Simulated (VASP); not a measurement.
# What goes wrong when Mn3Si is relaxed with a bad input, part 2 of 2

Some relaxations of Mn3Si get a fault in the input on purpose. Which of them show, and how? The starting structure is a measured crystal structure from the Crystallography Open Database. The first relaxation on each setting starts from this cell expanded by 3 % in volume.

VASP 6.6.1.

Results so far: reference 10.75 Å³ an atom.

### 5. Relaxation with a cutoff far too low

Level of this step: PBEsol, spin-polarised from a ferrimagnetic start; plane waves and PAW (Mn_pv, Si) (VASP).

A slip made on purpose: a cutoff far too low. Against step 2 the input has PREC = Normal and ENCUT = 150 (also changed: NELM).

Input file INCAR:

```
SYSTEM = Mn3Si
PREC = Normal
ENCUT = 150
EDIFF = 1E-06
NELM = 60
ISMEAR = 1
SIGMA = 0.15
LREAL = .FALSE.
ALGO = Normal
GGA = PS
NBANDS = 29
ISPIN = 2
MAGMOM = 4 -4 4 0
LMAXMIX = 4
LORBIT = 11
LWAVE = .FALSE.
LCHARG = .FALSE.
KPAR = 4
IBRION = 2
NSW = 50
ISIF = 3
EDIFFG = -0.004
```

Input file POSCAR:

```
Mn3Si
1.0
    0.0000000000      2.8893285750      2.8893285750
    2.8893285750      0.0000000000      2.8893285750
    2.8893285750      2.8893285750      0.0000000000
Mn Si
3 1
Direct
    0.7500000000      0.7500000000      0.7500000000
    0.2500000000      0.2500000000      0.2500000000
    0.5000000000      0.5000000000      0.5000000000
    0.0000000000      0.0000000000      0.0000000000
```

Input file KPOINTS:

```
Automatic mesh
0
Gamma
12 12 12
0 0 0
```

The projector-augmented-wave data sets are Mn_pv and Si (PBE family, release 64).

Launch:

```console
mpirun -np 4 vasp_std
```

Log:

```text
[... set-up lines as in an earlier step ...]
 entering main loop
       N       E                     dE             d eps       ncg     rms          rms(c)
DAV:   1     0.208621325592E+03    0.20862E+03   -0.13581E+04  9823   0.722E+02
DAV:   2    -0.118426402019E+02   -0.22046E+03   -0.21052E+03  9104   0.262E+02
DAV:   3    -0.196178551887E+02   -0.77752E+01   -0.75379E+01 10238   0.464E+01
DAV:   4    -0.196935261727E+02   -0.75671E-01   -0.75406E-01  8877   0.378E+00
[...]
DAV:  20    -0.299048869165E+01   -0.53787E-05   -0.25926E-05  7528   0.303E-02    0.155E-02
DAV:  21    -0.299048993736E+01   -0.12457E-05   -0.12826E-05  6320   0.225E-02    0.138E-02
DAV:  22    -0.299049043216E+01   -0.49480E-06   -0.81649E-06  5577   0.175E-02
   1 F= -.29904904E+01 E0= -.29909943E+01  d E =-.299049E+01  mag=     1.2544
[...]
-----------------------------------------------------------------------------
|                                                                             |
|     EEEEEEE  RRRRRR   RRRRRR   OOOOOOO  RRRRRR      ###     ###     ###     |
[...]
|     E        R   R    R   R    O     O  R   R                               |
|     E        R    R   R    R   O     O  R    R      ###     ###     ###     |
|     EEEEEEE  R     R  R     R  OOOOOOO  R     R     ###     ###     ###     |
|                                                                             |
|     Orbital orthonormalization failed in the inversion of matrix            |
|     LAPACK: Routine ZPOTRF failed! kpoint: 1 spin: 1                        |
|                                                                             |
|     Possible solutions for this issue are:                                  |
|     - Please check whether the atoms are too close to each other.           |
|     - Decreasing POTIM might help during relaxations or MDs.                |
|     - Deleting CHGCAR or WAVECAR if incompatible with the structure.        |
|     - Try calculating without symmetrizing (ISYM = 0 or ISYM = -1).         |
|     - As last resort: using a different PAW for some of the atoms.          |
|                                                                             |
|       ---->  I REFUSE TO CONTINUE WITH THIS SICK JOB ... BYE!!! <----       |
|                                                                             |
 -----------------------------------------------------------------------------

1
1
1
1
```

Elapsed: 9 s, on 4 MPI ranks of AMD EPYC 9R45, shared host.

VASP stopped with this message: “Orbital orthonormalization failed in the inversion of matrix LAPACK: Routine ZPOTRF failed! kpoint: 1 spin: 1”.

### 6. Relaxation with a smearing far too wide

A slip made on purpose: a smearing far too wide. Against step 2 the input has ISMEAR = 0 and SIGMA = 2 (also changed: NELM).

INCAR, as its differences from that of step 5:

```diff
@@ -1,8 +1,8 @@
 SYSTEM = Mn3Si
-PREC = Normal
-ENCUT = 150
+PREC = Accurate
+ENCUT = 450
 EDIFF = 1E-06
 NELM = 60
-ISMEAR = 1
-SIGMA = 0.15
+ISMEAR = 0
+SIGMA = 2
 LREAL = .FALSE.
```

POSCAR is that of step 5.

KPOINTS is that of step 5.

Launch:

```console
mpirun -np 4 vasp_std
```

Log:

```text
[... set-up lines as in an earlier step ...]
 entering main loop
       N       E                     dE             d eps       ncg     rms          rms(c)
DAV:   1     0.461180149075E+03    0.46118E+03   -0.22588E+04  8456   0.169E+03
DAV:   2    -0.148957410158E+02   -0.47608E+03   -0.46103E+03  8372   0.511E+02
DAV:   3    -0.418383821119E+02   -0.26943E+02   -0.25939E+02  9289   0.136E+02
DAV:   4    -0.424791390454E+02   -0.64076E+00   -0.63427E+00  9575   0.205E+01
[...]
DAV:  18    -0.411199664575E+02   -0.14813E-05   -0.14927E-05  9828   0.432E-02    0.117E-02
DAV:  19    -0.411199681829E+02   -0.17254E-05   -0.62044E-06  8504   0.345E-02    0.419E-03
DAV:  20    -0.411199684990E+02   -0.31608E-06   -0.19524E-06  5232   0.180E-02
   1 F= -.41119968E+02 E0= -.35967838E+02  d E =-.411200E+02  mag=     0.0000
[... from here on, the cycles between the ionic steps are left out ...]
   2 F= -.41129642E+02 E0= -.36414371E+02  d E =-.967382E-02  mag=    -0.0000
   3 F= -.41180695E+02 E0= -.36261014E+02  d E =-.607263E-01  mag=     0.0000
   4 F= -.41180684E+02 E0= -.36265601E+02  d E =-.607160E-01  mag=     0.0000
   5 F= -.41180679E+02 E0= -.36258491E+02  d E =0.551812E-05  mag=     0.0000
   6 F= -.41180697E+02 E0= -.36262488E+02  d E =-.127689E-04  mag=    -0.0000
[...]
reached required accuracy - stopping structural energy minimisation
```

Elapsed: 2.1 min, on 4 MPI ranks; peak memory 0.96 GiB.

Parts of OUTCAR (step 6):

```text
  Total        0.0083659      0.0083659      0.0083659      0.0000000      0.0000000      0.0000000
  in kB        0.2915590      0.2915590      0.2915590      0.0000000      0.0000000      0.0000000
  external PRESSURE =       0.2915590 kB  Pullay stress =       0.0000000 kB

 POSITION                                       TOTAL-FORCE (eV/Angst)
 -----------------------------------------------------------------------------------
      4.26495      4.26495      4.26495        -0.000000      0.000000      0.000000
      1.42165      1.42165      1.42165         0.000000     -0.000000      0.000000
      2.84330      2.84330      2.84330        -0.000000     -0.000000     -0.000000
     -0.00000      2.84330      2.84330        -0.000000     -0.000000     -0.000000
 -----------------------------------------------------------------------------------
    total drift:                               -0.000000     -0.000000     -0.000000

  FREE ENERGIE OF THE ION-ELECTRON SYSTEM (eV)
  ---------------------------------------------------
  free  energy   TOTEN  =       -41.1806972322 eV

  energy  without entropy=      -31.3442781708  energy(sigma->0) =      -36.26248770

 magnetization (x)
# of ion       s       p       d       tot
------------------------------------------
    1        0.000   0.000   0.000   0.000
    2       -0.000  -0.000  -0.000  -0.000
    3       -0.000  -0.000   0.000   0.000
    4        0.000   0.000   0.000   0.000
--------------------------------------------------
tot         -0.000  -0.000  -0.000  -0.000

[... 2 parts as in an earlier step ...]

[... 2 further parts left out ...]
[key lines of the parts left out:]
E-fermi :  10.6408
```

With a smearing far too wide the cell ends at 11.493 Å³ an atom, +6.91 % from the reference, with the moments of the reference lost.

### 7. Relaxation with spin polarisation switched off

A slip made on purpose: spin polarisation switched off. Against step 2 the input has no ISPIN and no MAGMOM (also changed: NBANDS and LMAXMIX). This run starts from the cell of an earlier relaxation, which isn't shown; the restart sets up the plane waves anew.

Input file INCAR:

```
SYSTEM = Mn3Si
PREC = Accurate
ENCUT = 450
EDIFF = 1E-06
NELM = 100
ISMEAR = 1
SIGMA = 0.15
LREAL = .FALSE.
ALGO = Normal
GGA = PS
NBANDS = 27
LORBIT = 11
LWAVE = .FALSE.
LCHARG = .FALSE.
KPAR = 4
IBRION = 2
NSW = 50
ISIF = 3
EDIFFG = -0.004
```

Input file POSCAR:

```
Mn3Si
1.0
    0.0000000000      2.7557171498      2.7557171498
    2.7557171498      0.0000000000      2.7557171498
    2.7557171498      2.7557171498      0.0000000000
Mn Si
3 1
Direct
    0.7500000000      0.7500000000      0.7500000000
    0.2500000000      0.2500000000      0.2500000000
    0.5000000000      0.5000000000      0.5000000000
    0.0000000000      0.0000000000      0.0000000000
```

KPOINTS is that of step 6.

Launch:

```console
mpirun -np 4 vasp_std
```

Log:

```text
[... set-up lines as in an earlier step ...]
 entering main loop
       N       E                     dE             d eps       ncg     rms          rms(c)
DAV:   1     0.458385991295E+03    0.45839E+03   -0.22737E+04  3976   0.189E+03
DAV:   2    -0.119852110508E+02   -0.47037E+03   -0.46005E+03  3894   0.543E+02
DAV:   3    -0.414366670861E+02   -0.29451E+02   -0.28250E+02  4288   0.147E+02
DAV:   4    -0.422783398701E+02   -0.84167E+00   -0.83282E+00  4664   0.243E+01
[...]
DAV:  15    -0.360572339157E+02    0.28344E-05   -0.93575E-06  4278   0.343E-02    0.179E-02
DAV:  16    -0.360572317805E+02    0.21352E-05   -0.62306E-06  3772   0.255E-02    0.209E-03
DAV:  17    -0.360572319114E+02   -0.13094E-06   -0.28064E-07  2199   0.649E-03
   1 F= -.36057232E+02 E0= -.36056707E+02  d E =-.360572E+02
[...]
N       E                     dE             d eps       ncg     rms          rms(c)
DAV:   1    -0.360828489493E+02   -0.25617E-01   -0.44603E-01  4022   0.794E+00    0.146E+00
[...]
DAV:   9    -0.360569126802E+02    0.42005E-06   -0.45475E-07  2097   0.796E-03
   2 F= -.36056913E+02 E0= -.36056436E+02  d E =0.319231E-03
 trial-energy change:    0.000319  1 .order    0.000302   -0.000781    0.001386
 step:   0.3498(harm=  0.3606)  dis= 0.00000  next Energy=   -36.057368 (dE=-0.136E-03)
[...]
N       E                     dE             d eps       ncg     rms          rms(c)
DAV:   1    -0.360683880983E+02   -0.11475E-01   -0.18941E-01  4030   0.520E+00    0.944E-01
DAV:   2    -0.360616338138E+02    0.67543E-02   -0.12591E-01  4298   0.337E+00    0.787E-01
DAV:   3    -0.360805186847E+02   -0.18885E-01   -0.98107E-02  4929   0.383E+00    0.253E+00
DAV:   4    -0.360578790771E+02    0.22640E-01   -0.64637E-02  5001   0.277E+00    0.125E-01
DAV:   5    -0.360573854942E+02    0.49358E-03   -0.13214E-03  4007   0.275E-01    0.620E-02
DAV:   6    -0.360573634121E+02    0.22082E-04   -0.77206E-05  4406   0.890E-02    0.176E-02
DAV:   7    -0.360573660718E+02   -0.26598E-05   -0.10286E-05  3800   0.265E-02    0.111E-02
DAV:   8    -0.360573664087E+02   -0.33684E-06   -0.10800E-06  2115   0.132E-02
   3 F= -.36057366E+02 E0= -.36056858E+02  d E =-.134497E-03
[...]
reached required accuracy - stopping structural energy minimisation
```

Elapsed: 32 s, on 4 MPI ranks; peak memory 0.71 GiB.

From OUTCAR (step 7):

```text
  Total        0.0037593      0.0037593      0.0037593     -0.0000000     -0.0000000     -0.0000000
  in kB        0.1441742      0.1441742      0.1441742     -0.0000000     -0.0000000     -0.0000000
  external PRESSURE =       0.1441742 kB  Pullay stress =       0.0000000 kB

 POSITION                                       TOTAL-FORCE (eV/Angst)
 -----------------------------------------------------------------------------------
      4.13101      4.13101      4.13101        -0.000000     -0.000000     -0.000000
      1.37700      1.37700      1.37700         0.000000      0.000000     -0.000000
      2.75401      2.75401      2.75401        -0.000000     -0.000000      0.000000
      0.00000      0.00000     -0.00000        -0.000000     -0.000000      0.000000
 -----------------------------------------------------------------------------------
    total drift:                                0.000000      0.000000      0.000000

  FREE ENERGIE OF THE ION-ELECTRON SYSTEM (eV)
  ---------------------------------------------------
  free  energy   TOTEN  =       -36.0573664087 eV

  energy  without entropy=      -36.0558421324  energy(sigma->0) =      -36.05685832

[... 1 part as in an earlier step ...]

[... 3 further parts left out ...]
[key lines of the parts left out:]
E-fermi :  11.7944
```

With spin polarisation switched off the cell ends at 10.444 Å³ an atom, -2.85 % from the reference, with the moments of the reference lost.

### 8. All runs side by side

```
                                          run            ended  volume (Å³/atom)  change (%)  pressure left (GPa)  core minutes
                                    reference        converged             10.75           -                 0.02          14.2
a functional's name that the tag doesn't take  stopped by VASP                 -           -                    -          0.24
                     too few electronic steps  stopped by VASP                 -           -                    -         0.867
                         a cutoff far too low  stopped by VASP                 -           -                    -           0.6
                      a smearing far too wide        converged            11.493        6.91                 0.03          8.34
               spin polarisation switched off        converged            10.444       -2.85                 0.01          6.93
```

Core minutes are wall time times ranks, summed over the relaxations behind a row (those for a bulk modulus apart), on shared hosts.

### 9. Results

| Item | Value |
| --- | --- |
| volume of the reference | 10.75 Å³/atom |
| volume against the reference, a smearing far too wide | +6.91 % |
| volume against the reference, spin polarisation switched off | -2.85 % |
| run with a functional's name that the tag doesn't take | stopped by VASP |
| run with too few electronic steps | stopped by VASP |
| run with a cutoff far too low | stopped by VASP |

What this shows: VASP stopped by itself in the runs with a functional's name that the tag doesn't take, too few electronic steps and a cutoff far too low. Finished, but with signs in the output that stand out against the reference: a smearing far too wide, with the volume changed by +6.9 %, with the moments of the reference lost (signs: a largest site moment of 0.00 μB against 2.24 μB, -8.2 GPa at the first ionic step (of the first relaxations, not shown; reference: -20.4 GPa) and a large entropy term in the energy); spin polarisation switched off, with the volume changed by -2.8 %, with the moments of the reference lost (signs: no moments, where the reference has up to 2.24 μB and -30.1 GPa at the first ionic step (of the first relaxations, not shown; reference: -20.4 GPa)). The reference was restarted once and some of the runs with a slip weren't, so their cells may not have settled fully. Further runs on this material are not shown.

[Lines on the potential files, build, host, timing and source positions are cut from VASP's logs without a mark.]

[Logs are printed without paths, hosts, clocks, repeated set-up lines and the standing remarks that a program may print on its own settings, such as how far it seeks lower states.]

[Hosts, paths, dates, database ids (printed as entryN), source tags and the programs' standing remarks are cut or masked in the printed files.]
